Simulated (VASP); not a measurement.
# Dynamics of SnPHO3 at finite temperature, part 4 of 6

Wanted: temperature and structure of SnPHO3 along a short trajectory. The start is a cell from a database of measured crystal structures.

VASP 6.6.1; RPBE; plane waves and PAW (Sn, P, O, H).

So far. Step 4 (Relax the host again, on a new basis): The run ended after 27 ionic steps, 0.031 eV below its first step, once forces and stress met EDIFFG = -0.03.

### 5. Molecular dynamics, ensemble langevin, n steps 150 (continued)

Second half of the stage. Pair distribution g(r) against r; read off at these points:

```
r (Å)    O-O   O-Sn    O-P  Sn-Sn   Sn-P    P-P
 0.04      0      0      0      0      0      0
 0.30      0      0      0      0      0      0
 0.64      0      0      0      0      0      0
 0.90      0      0      0      0      0      0
 1.24      0      0      0      0      0      0
 1.50      0      0   18.0      0      0      0
 1.84      0      0      0      0      0      0
 2.10      0   4.62      0      0      0      0
 2.44  0.996   2.52      0      0      0      0
 2.61   4.55      0      0      0      0      0
 2.70   1.98      0      0      0      0      0
 2.87   2.20      0      0      0      0      0
 2.96   1.69      0  0.058      0      0      0
 3.30  0.873  0.281  0.304      0   3.37      0
 3.56  0.846  0.886   1.27      0   4.89      0
 3.81   1.21   2.45  0.665      0  0.578      0
 3.90  0.927   2.65   1.04      0   1.26      0
 4.16  0.904   2.62   2.05      0      0      0
 4.50  0.369   1.08   2.34   1.81   3.13  0.453
 4.76   0.66  0.315  0.957      0   1.55   4.66
 4.93   1.35      0  0.724   5.22  0.472   2.14
 5.10   1.29  0.029   1.22   2.65  0.705   1.65
 5.36  0.657  0.586  0.178  0.799      0      0
 5.44   1.47  0.765  0.473  0.619      0      0
 5.70  0.591  0.996  0.612      0      0      0
 5.96  0.708  0.933  0.739  0.302      0   1.90
```

From every step, with the plain mean of all displacements taken off; figures from the saved frames alone differ a little. Table of mean square displacement by time:

```
time (fs)  Sn (Å²)  P (Å²)  O (Å²)  H (Å²)
      2.5   4.0e-4  0.0011  0.0016  0.0191
      5.0   0.0016  0.0037   0.006   0.059
      7.5   0.0035  0.0066  0.0118  0.0905
     10.0   0.0059  0.0093  0.0178  0.0971
     12.5   0.0082  0.0117  0.0239  0.0742
     15.0     0.01  0.0137  0.0309  0.0513
     17.5   0.0121  0.0151  0.0382  0.0587
     20.0    0.015  0.0163  0.0455   0.103
     22.5   0.0187   0.018  0.0525   0.154
     25.0   0.0225  0.0197  0.0583   0.161
     27.5   0.0258  0.0212  0.0626   0.131
     30.0   0.0282   0.021  0.0666   0.103
     32.5   0.0313  0.0193  0.0713   0.113
     35.0   0.0354  0.0176  0.0763   0.157
     37.5   0.0394  0.0176  0.0812   0.209
     40.0   0.0424  0.0191  0.0854   0.218
     42.5   0.0447  0.0209  0.0896   0.196
     45.0   0.0463  0.0222  0.0949   0.171
     47.5   0.0492   0.023  0.0988   0.154
     50.0    0.054   0.023   0.100   0.138
     52.5   0.0591   0.023   0.102   0.144
     55.0   0.0623  0.0219   0.105   0.146
     57.5   0.0631  0.0208   0.106   0.146
     60.0   0.0617  0.0196   0.108   0.162
     62.5   0.0618  0.0188   0.109   0.168
     65.0   0.0633  0.0199   0.112   0.162
     67.5   0.0643  0.0224   0.114   0.175
     70.0   0.0638  0.0264   0.115   0.179
     72.5   0.0635  0.0318   0.115   0.164
```

Wall times in the study that this comes from, which may hold more runs than are used here (VASP, RPBE, SnPHO3), all on 4 MPI ranks of Intel Xeon Platinum 8175M at 2.50GHz (Skylake/Cascade Lake), shared host:

| run | atoms | k-mesh | cutoff | wall time |
| --- | --- | --- | --- | --- |
| cell relaxation (not converged) | 12 | 3×3×4 | 520 eV | 9.7 min |
| cell relaxation | 12 | 3×3×4 | 520 eV | 7 min |
| dynamics of 150 steps | 24 | 1×1×1 | 340 eV | 8.6 min |
| dynamics of 200 steps | 24 | 1×1×1 | 340 eV | 11 min |

[end of part 4 of 6]

[Lines on the potential files, build, host, timing and source positions are cut from VASP's logs without a mark.]

[Logs are printed without paths, hosts, clocks, repeated set-up lines and the standing remarks that a program may print on its own settings, such as how far it seeks lower states.]

[Hosts, paths, dates, database ids (printed as entryN), source tags and the programs' standing remarks are cut or masked in the printed files.]

[Runs that stopped without an error message from VASP are left out.]
